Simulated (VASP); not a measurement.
# Re2C (P6_3/mmc) in VASP: further runs

Re2C is run at these levels: r2SCAN; tasks: single point.

All numbers are computed with VASP 6.6.1; they aren't measurements. Logs are shortened: lines on timing, memory, paths and dates and some standing lists are left out, and cuts for length are marked.

## (1) The cell of the first run

It takes space group P6_3/mmc (No. 194, hexagonal). The conventional cell has a = 2.908 Å, b = 2.908 Å, c = 9.999 Å, α = 90.00°, β = 90.00°, γ = 120.00°. Re (site symmetry 3m) has 3 C at 2.20 Å and 10 Re at 2.74 to 2.91 Å within 3.0 Å. C (site symmetry -6m2) has 6 Re at 2.20 Å and 6 C at 2.91 Å within 3.0 Å.

## (2) Single point, r2SCAN (12.20 Å³/atom)

File POSCAR:

```
Re2C
1.0
    2.9078648543      0.0000000000      0.0000000000
   -1.4539324272      2.5182848346      0.0000000000
    0.0000000000      0.0000000000      9.9986811502
Re C
4 2
Direct
    0.3333333333      0.6666666667      0.6085253895
    0.6666666667      0.3333333333      0.1085253895
    0.6666666667      0.3333333333      0.3914746105
    0.3333333333      0.6666666667      0.8914746105
    0.3333333333      0.6666666667      0.2500000000
    0.6666666667      0.3333333333      0.7500000000
```

File INCAR.step1:

```
ALGO = Normal
EDIFF = 1E-5
ENCUT = 770
GGA = PE
GGA_COMPAT = F
ISMEAR = 0
LASPH = T
LCHARG = F
LREAL = F
LWAVE = T
NBANDS = 43
NELM = 120
PREC = Accurate
SIGMA = 0.1
```

File INCAR.step2:

```
ALGO = Normal
EDIFF = 1E-6
ENCUT = 770
GGA_COMPAT = F
ISIF = 2
ISMEAR = 0
ISTART = 1
LASPH = T
LCHARG = F
LMIXTAU = T
LREAL = F
LWAVE = F
METAGGA = R2SCAN
NBANDS = 43
NELM = 120
PREC = Accurate
SIGMA = 0.1
```

File KPOINTS:

```
k-points
0
Gamma
  15 15 4
```

Potentials or basis: VASP PAW PBE potentials, release 64 (Re_sv_GW, C).

The run is started by

```sh
$ cat potpaw_PBE.64/Re_sv_GW/POTCAR potpaw_PBE.64/C/POTCAR > POTCAR
$ cp INCAR.step1 INCAR
$ mpirun -np 1 vasp_std > vasp.out
$ cp INCAR.step2 INCAR
$ mpirun -np 1 vasp_std > vasp.out
```

OUTCAR:

```text
EDIFF = 1E-6
   ENCUT = 770
   ISIF = 2
   ISMEAR = 0
   ISTART = 1
   LASPH = T
   LREAL = F
   METAGGA = R2SCAN
   NELM = 120
   PREC = Accurate

 ion  position               nearest neighbor table
   1  0.333  0.667  0.609-   6 2.20   6 2.20   6 2.20   3 2.74   3 2.74   3 2.74   4 2.83
   2  0.667  0.333  0.109-   5 2.20   5 2.20   5 2.20   4 2.74   4 2.74   4 2.74   3 2.83
   3  0.667  0.333  0.391-   5 2.20   5 2.20   5 2.20   1 2.74   1 2.74   1 2.74   2 2.83
   4  0.333  0.667  0.891-   6 2.20   6 2.20   6 2.20   2 2.74   2 2.74   2 2.74   1 2.83
   5  0.333  0.667  0.250-   2 2.20   3 2.20   2 2.20   3 2.20   2 2.20   3 2.20
   6  0.667  0.333  0.750-   1 2.20   4 2.20   1 2.20   4 2.20   1 2.20   4 2.20

  LATTYP: Found a hexagonal cell.
 ALAT       =     2.9078648543
 C/A-ratio  =     3.4384958212

  Lattice vectors:

 A1 = (   2.9078648543,   0.0000000000,   0.0000000000)
 A2 = (  -1.4539324272,   2.5182848346,   0.0000000000)
 A3 = (   0.0000000000,   0.0000000000,   9.9986811502)

Analysis of symmetry for initial positions (statically):
=====================================================================
 Subroutine PRICEL returns:
 Original cell was already a primitive cell.

 Routine SETGRP: Setting up the symmetry group for a
 hexagonal supercell.

 Subroutine GETGRP returns: Found 24 space group operations
 (whereof 12 operations were pure point group operations)
 out of a pool of 24 trial point group operations.

The static configuration has the point symmetry D_3d.
 The point group associated with its full space group is D_6h.

Analysis of symmetry for dynamics (positions and initial velocities):
=====================================================================
 Subroutine PRICEL returns:
 Original cell was already a primitive cell.

 Routine SETGRP: Setting up the symmetry group for a
 hexagonal supercell.

 Subroutine GETGRP returns: Found 24 space group operations
 (whereof 12 operations were pure point group operations)
 out of a pool of 24 trial point group operations.

The dynamic configuration has the point symmetry D_3d.
 The point group associated with its full space group is D_6h.

 Subroutine INISYM returns: Found 24 space group operations
 (whereof 12 operations are pure point group operations),
 and found     1 'primitive' translations

[... 97 lines left out ...]
   LNONCOLLINEAR =      F non collinear calculations
   LSORBIT =      F    spin-orbit coupling
   LASPH  =      T    aspherical Exc in radial PAW
   ENCUT  =  770.0 eV  56.59 Ry    7.52 a.u.   6.58  6.58 22.62*2*pi/ulx,y,z
   NELM   =    120;   NELMIN=  2; NELMDL=  0     # of ELM steps
   EDIFF  = 0.1E-05   stopping-criterion for ELM
   LREAL  =      F    real-space projection
   EDIFFG = 0.1E-04   stopping-criterion for IOM
   NSW    =      0    number of steps for IOM
   IBRION =     -1    ionic relax: 0-MD 1-quasi-New 2-CG
   NFREE  =      0    steps in history (QN), initial steepest desc. (CG)
   ISIF   =      2    stress and relaxation
   ISYM   =      2    0-nonsym 1-usesym 2-fastsym
   POTIM  = 0.5000    time-step for ionic-motion
   TEBEG  =    0.0;   TEEND  =   0.0 temperature during run
   PSTRESS=    0.0 pullay stress
   NELECT =      68.0000    total number of electrons
   NUPDOWN=      -1.0000    fix difference up-down
   EMIN   =  10.00;   EMAX   =-10.00  energy-range for DOS
   EFERMI =   0.00;   METHOD = LEGACY
   ISMEAR =     0;   SIGMA  =   0.10  broadening in eV -4-tet -1-fermi 0-gaus
   EFERMI_NEDOS =   21; number of points for ismear=-14 and -15
   IALGO  =     38    algorithm
   IMIX   =      4    mixing-type and parameters
     AMIX     =   0.40;   BMIX     =  1.00
     AMIX_MAG =   1.60;   BMIX_MAG =  1.00
  volume/ion in A,a.u.               =      12.20        82.35
  Fermi-wavevector in a.u.,A,eV,Ry     =   1.597241  3.018348 34.710909  2.551180
  Thomas-Fermi vector in A             =   2.694878
   LORBIT       =      0    0 simple, 1 ext, 2 COOP (PROOUT), +10 PAW based schemes
   METAGGA = R2SCAN    functional components
   LHFCALC =     F    Hartree Fock is set to
   AEXX    =    0.0000 exact exchange contribution
   IVDW    =     0    specifies the selected vdW correction
   LEPSILON=     F    determine dielectric tensor
   LRPA    =     F    only Hartree local field effects (RPA)
 non-spin polarized calculation
 Gauss-broadening in eV      SIGMA  =   0.10
  energy-cutoff  :      770.00
  volume of cell :       73.22
 maximum number of plane-waves:      3609
 NGX is ok and might be reduce to    28
   NGX = 13   NGY = 13   NGZ = 45

 number of electron      67.9999996 magnetization

 Free energy of the ion-electron system (eV)
  ---------------------------------------------------
  ext. energy  EPLUGINS =         0.00000000
  ---------------------------------------------------
  free energy    TOTEN  =      -236.56557014 eV

  energy without entropy =     -236.56007907  energy(sigma->0) =     -236.56282461

 E-fermi :  12.0981     XC(G=0): -15.0883

 val. band max:       12.0853162006   @ k =   0.2000   0.0000   0.2500
 cond. band min:      12.1288161477   @ k =   0.2000   0.0667   0.5000
 fundamental gap:      0.0434999471
 Fermi energy:        12.0980526717

 k-point     1 :       0.0000    0.0000    0.0000
  band No.  band energies     occupation
      1     -70.5024      2.00000
      2     -70.4868      2.00000
      3     -70.4370      2.00000
      4     -70.4213      2.00000
      5     -32.0771      2.00000
      6     -31.7891      2.00000
[... 1093 lines left out ...]
     42      16.5930      0.00000
     43      17.3785      0.00000

 [... further k-points ...]
[... 5 lines left out ...]
  --------------------------------------------------------------------------------------
  -------------------------------------------------------------------------------------
  Total      -10.0478650    -10.0478650    -10.0501411      0.0000000     -0.0000000     -0.0000000
  in kB     -219.8682838   -219.8682838   -219.9180900      0.0000000     -0.0000000     -0.0000000
  external PRESSURE =    -219.8848859 kB  Pullay stress =       0.0000000 kB

 VOLUME and BASIS-vectors are now :
 -----------------------------------------------------------------------------
  energy-cutoff  :      770.00
  volume of cell :       73.22
      direct lattice vectors                 reciprocal lattice vectors
     2.907864854  0.000000000  0.000000000     0.343894937  0.198547834  0.000000000
    -1.453932427  2.518284835  0.000000000     0.000000000  0.397095669  0.000000000
     0.000000000  0.000000000  9.998681150     0.000000000  0.000000000  0.100013190

 POSITION                                       TOTAL-FORCE (eV/Angst)
 -----------------------------------------------------------------------------------
     -0.00000      1.67886      6.08445         0.000000     -0.000000     -0.012439
      1.45393      0.83943      1.08511         0.000000      0.000000     -0.012439
      1.45393      0.83943      3.91423        -0.000000      0.000000      0.012439
     -0.00000      1.67886      8.91357         0.000000     -0.000000      0.012439
     -0.00000      1.67886      2.49967        -0.000000      0.000000     -0.000000
      1.45393      0.83943      7.49901        -0.000000      0.000000     -0.000000
 -----------------------------------------------------------------------------------
    total drift:                               -0.000001      0.000001     -0.000000

  FREE ENERGIE OF THE ION-ELECTRON SYSTEM (eV)
  ---------------------------------------------------
  free  energy   TOTEN  =      -236.5655701450 eV

  energy  without entropy=     -236.5600790668  energy(sigma->0) =     -236.56282461
```

OUTCAR.step1:

```text
EDIFF = 1E-5
   ENCUT = 770
   GGA = PE
   ISMEAR = 0
[... 1344 lines left out ...]
      1.45393      0.83943      3.91423        -0.000000     -0.000000     -0.053083
     -0.00000      1.67886      8.91357        -0.000000      0.000000     -0.053083
     -0.00000      1.67886      2.49967        -0.000000      0.000000      0.000000
      1.45393      0.83943      7.49901         0.000000      0.000000      0.000000
 -----------------------------------------------------------------------------------
    total drift:                               -0.000001      0.000001     -0.000000

  FREE ENERGIE OF THE ION-ELECTRON SYSTEM (eV)
  ---------------------------------------------------
  free  energy   TOTEN  =       -74.8625952656 eV

  energy  without entropy=      -74.8566888651  energy(sigma->0) =      -74.85964207
```

Run time: 17 min. Hardware: 1 thread of Intel Xeon 6975P-C (Granite Rapids), shared host; peak memory 0.53 GiB.

What came out:

```
Free energy            : -236.5656 eV
Pressure               : -22.0 GPa
Largest force          : 0.012 eV/Å
Band gap on the k mesh : zero (bands 34 and 35 overlap by 3.01 eV)
```

Forces in eV/Å, atoms in the order of the input:
```
Re   0.000  0.000 -0.012
Re   0.000  0.000 -0.012
Re   0.000  0.000  0.012
Re   0.000  0.000  0.012
C    0.000  0.000  0.000
C    0.000  0.000  0.000
```

Levels at points of the mesh, in eV from the Fermi level:
```
           k point  band 31  band 32  band 33  band 34  band 35  band 36  band 37  band 38
(0.00, 0.00, 0.00)    -1.94    -1.84    -1.79    -1.79     0.39     0.39     0.51     0.57
(0.00, 0.00, 0.50)    -2.01    -2.01    -1.02    -1.02    -1.02    -1.02     1.12     1.12
```

Caveat: the cell stands under tension; the PAW data sets were made with another functional, which shifts forces and pressure a little; spin-orbit coupling is left out, which moves the levels of the heavy elements.

## (3) Single point, r2SCAN

This run uses another cell than the first one, of 11.51 Å³/atom.

File POSCAR:

```
Re2C
1.0
    2.8464906084      0.0000000000      0.0000000000
   -1.4232453042      2.4651331785      0.0000000000
    0.0000000000      0.0000000000      9.8438679749
Re C
4 2
Direct
    0.3333333333      0.6666666667      0.6082687343
    0.6666666667      0.3333333333      0.1082687343
    0.6666666667      0.3333333333      0.3917312657
    0.3333333333      0.6666666667      0.8917312657
    0.3333333333      0.6666666667      0.2500000000
    0.6666666667      0.3333333333      0.7500000000
```

File INCAR.step1:

```
SYSTEM = Re2C
PREC = Accurate
ENCUT = 770
ISMEAR = 0
SIGMA = 0.1
LREAL = .FALSE.
LASPH = .TRUE.
NELM = 120
NBANDS = 43
GGA = PE
ALGO = Normal
EDIFF = 1E-5
LWAVE = .TRUE.
LCHARG = .FALSE.
GGA_COMPAT = .FALSE.
```

File INCAR.step2:

```
SYSTEM = Re2C
PREC = Accurate
ENCUT = 770
EDIFF = 1E-6
ISMEAR = 0
SIGMA = 0.1
LREAL = .FALSE.
LASPH = .TRUE.
NELM = 120
ALGO = Normal
ISIF = 2
LWAVE = .FALSE.
LCHARG = .TRUE.
METAGGA = R2SCAN
LMIXTAU = .TRUE.
LELF = .TRUE.
LVHAR = .TRUE.
NBANDS = 43
ISTART = 1
GGA_COMPAT = .FALSE.
```

File KPOINTS:

```
Automatic mesh
0
G
  15 15 4
  0 0 0
```

Potentials or basis: VASP PAW PBE potentials, release 64 (Re_sv_GW, C).

The run is started by

```sh
$ cat potpaw_PBE.64/Re_sv_GW/POTCAR potpaw_PBE.64/C/POTCAR > POTCAR
$ cp INCAR.step1 INCAR
$ mpirun -np 1 vasp_std > vasp.out
$ cp INCAR.step2 INCAR
$ mpirun -np 1 vasp_std > vasp.out
```

OUTCAR:

```text
SYSTEM = Re2C
   PREC = Accurate
   ENCUT = 770
   EDIFF = 1E-6
   ISMEAR = 0
   LREAL = .FALSE.
   LASPH = .TRUE.
   NELM = 120
   ISIF = 2
   METAGGA = R2SCAN
   ISTART = 1

 ion  position               nearest neighbor table
   1  0.333  0.667  0.608-   6 2.16   6 2.16   6 2.16   3 2.69   3 2.69   3 2.69   4 2.79
   2  0.667  0.333  0.108-   5 2.16   5 2.16   5 2.16   4 2.69   4 2.69   4 2.69   3 2.79
   3  0.667  0.333  0.392-   5 2.16   5 2.16   5 2.16   1 2.69   1 2.69   1 2.69   2 2.79
   4  0.333  0.667  0.892-   6 2.16   6 2.16   6 2.16   2 2.69   2 2.69   2 2.69   1 2.79
   5  0.333  0.667  0.250-   2 2.16   3 2.16   2 2.16   3 2.16   2 2.16   3 2.16
   6  0.667  0.333  0.750-   1 2.16   4 2.16   1 2.16   4 2.16   1 2.16   4 2.16

  LATTYP: Found a hexagonal cell.
 ALAT       =     2.8464906084
 C/A-ratio  =     3.4582471292

  Lattice vectors:

 A1 = (   2.8464906084,   0.0000000000,   0.0000000000)
 A2 = (  -1.4232453042,   2.4651331785,   0.0000000000)
 A3 = (   0.0000000000,   0.0000000000,   9.8438679749)

Analysis of symmetry for initial positions (statically):
=====================================================================
 Subroutine PRICEL returns:
[... 181 lines left out ...]

 E-fermi :  13.0789     XC(G=0): -15.4743

 val. band max:       13.0573986754   @ k =   0.2000  -0.0000   0.2500
 cond. band min:      13.1110903730   @ k =   0.2000   0.0667   0.5000
 fundamental gap:      0.0536916976
 Fermi energy:        13.0788994604

 k-point     1 :       0.0000    0.0000    0.0000
  band No.  band energies     occupation
      1     -69.5070      2.00000
      2     -69.4879      2.00000
      3     -69.4226      2.00000
      4     -69.4033      2.00000
      5     -31.2200      2.00000
      6     -30.8835      2.00000
[... 1093 lines left out ...]
     42      17.9697      0.00000
     43      18.8350      0.00000

 [... further k-points ...]
[... 5 lines left out ...]
  --------------------------------------------------------------------------------------
  -------------------------------------------------------------------------------------
  Total       -0.1788131     -0.1788131     -0.1813224     -0.0000000      0.0000000      0.0000000
  in kB       -4.1475737     -4.1475737     -4.2057761     -0.0000000      0.0000000      0.0000000
  external PRESSURE =      -4.1669745 kB  Pullay stress =       0.0000000 kB

 VOLUME and BASIS-vectors are now :
 -----------------------------------------------------------------------------
  energy-cutoff  :      770.00
  volume of cell :       69.07
      direct lattice vectors                 reciprocal lattice vectors
     2.846490608  0.000000000  0.000000000     0.351309784  0.202828798  0.000000000
    -1.423245304  2.465133178  0.000000000     0.000000000  0.405657596  0.000000000
     0.000000000  0.000000000  9.843867975     0.000000000  0.000000000  0.101586084

 POSITION                                       TOTAL-FORCE (eV/Angst)
 -----------------------------------------------------------------------------------
     -0.00000      1.64342      5.98772        -0.000000      0.000000     -0.021821
      1.42325      0.82171      1.06578         0.000000     -0.000000     -0.021821
      1.42325      0.82171      3.85615        -0.000000     -0.000000      0.021821
     -0.00000      1.64342      8.77808         0.000000      0.000000      0.021821
     -0.00000      1.64342      2.46097        -0.000000      0.000000     -0.000000
      1.42325      0.82171      7.38290        -0.000000      0.000000     -0.000000
 -----------------------------------------------------------------------------------
    total drift:                               -0.000000      0.000000     -0.000000

  FREE ENERGIE OF THE ION-ELECTRON SYSTEM (eV)
  ---------------------------------------------------
  free  energy   TOTEN  =      -236.8674789299 eV

  energy  without entropy=     -236.8626306091  energy(sigma->0) =     -236.86505477
```

OUTCAR.step1:

```text
SYSTEM = Re2C
   PREC = Accurate
   ENCUT = 770
   ISMEAR = 0
   LREAL = .FALSE.
   LASPH = .TRUE.
   NELM = 120
[... 1343 lines left out ...]
     -0.00000      1.64342      8.77808        -0.000000     -0.000000     -0.046524
     -0.00000      1.64342      2.46097        -0.000000      0.000000      0.000000
      1.42325      0.82171      7.38290        -0.000000      0.000000      0.000000
 -----------------------------------------------------------------------------------
    total drift:                               -0.000000      0.000000     -0.000000

  FREE ENERGIE OF THE ION-ELECTRON SYSTEM (eV)
  ---------------------------------------------------
  free  energy   TOTEN  =       -75.0123907716 eV

  energy  without entropy=      -75.0070501265  energy(sigma->0) =      -75.00972045
```

OSZICAR.step1:

```text
N       E                     dE             d eps       ncg     rms          rms(c)
DAV:   1     0.871930643360E+03    0.87193E+03   -0.56271E+04  7006   0.225E+03
DAV:   2    -0.233719146097E+02   -0.89530E+03   -0.86964E+03  8296   0.542E+02
DAV:   3    -0.845721678843E+02   -0.61200E+02   -0.60178E+02  8926   0.131E+02
DAV:   4    -0.857054611517E+02   -0.11333E+01   -0.11281E+01  8532   0.176E+01
DAV:   5    -0.857245265741E+02   -0.19065E-01   -0.19033E-01  8873   0.205E+00    0.164E+02
DAV:   6    -0.756295415455E+02    0.10095E+02   -0.51682E+01  7730   0.298E+01    0.122E+02
DAV:   7    -0.772327253439E+02   -0.16032E+01   -0.29432E+01  7492   0.257E+01    0.563E+01
DAV:   8    -0.749741241648E+02    0.22586E+01   -0.99168E+00  7508   0.154E+01    0.121E+01
DAV:   9    -0.750206902271E+02   -0.46566E-01   -0.69098E-01  8755   0.361E+00    0.896E+00
DAV:  10    -0.750157379084E+02    0.49523E-02   -0.15147E-02  8263   0.578E-01    0.755E+00
DAV:  11    -0.750139305591E+02    0.18073E-02   -0.43685E-02  8081   0.993E-01    0.988E+00
DAV:  12    -0.750142387709E+02   -0.30821E-03   -0.20682E-03  8373   0.223E-01    0.613E+00
DAV:  13    -0.750123796592E+02    0.18591E-02   -0.78615E-03  7937   0.355E-01    0.802E-01
DAV:  14    -0.750123900788E+02   -0.10420E-04   -0.29525E-04  6972   0.858E-02    0.209E-01
DAV:  15    -0.750123907716E+02   -0.69280E-06   -0.20868E-05  6415   0.213E-02
   1 F= -.75012391E+02 E0= -.75009720E+02  d E =-.534065E-02
```

Run time: 18 min. Hardware: 1 thread of Intel Xeon 6975P-C (Granite Rapids), shared host; peak memory 0.51 GiB.

What came out:

| Item | Value |
| --- | --- |
| Free energy | -236.8675 eV |
| Pressure | -0.4 GPa |
| Largest force | 0.022 eV/Å |
| Band gap on the k mesh | zero (bands 34 and 35 overlap by 3.31 eV) |

Forces on the atoms (eV/Å):
```
Re   0.000  0.000 -0.022
Re   0.000  0.000 -0.022
Re   0.000  0.000  0.022
Re   0.000  0.000  0.022
C    0.000  0.000  0.000
C    0.000  0.000  0.000
```

Levels at points of the mesh, in eV from the Fermi level:
| k point | band 30 | band 31 | band 32 | band 33 | band 34 | band 35 | band 36 | band 37 | band 38 | band 39 |
| --- | --- | --- | --- | --- | --- | --- | --- | --- | --- | --- |
| (0.00, 0.00, 0.00) | -2.06 | -2.06 | -1.95 | -1.95 | -1.94 | 0.39 | 0.43 | 0.43 | 0.63 | 0.63 |
| (0.00, 0.00, 0.50) | -2.17 | -2.17 | -2.17 | -1.09 | -1.09 | -1.09 | -1.09 | 1.04 | 1.04 | 2.02 |

Caveat: the PAW data sets were made with another functional, which shifts forces and pressure a little; spin-orbit coupling is left out, which moves the levels of the heavy elements.

(Part 1 of 2 ends here.)

The gap in the log of VASP goes by the Fermi energy; the results here count the filled bands.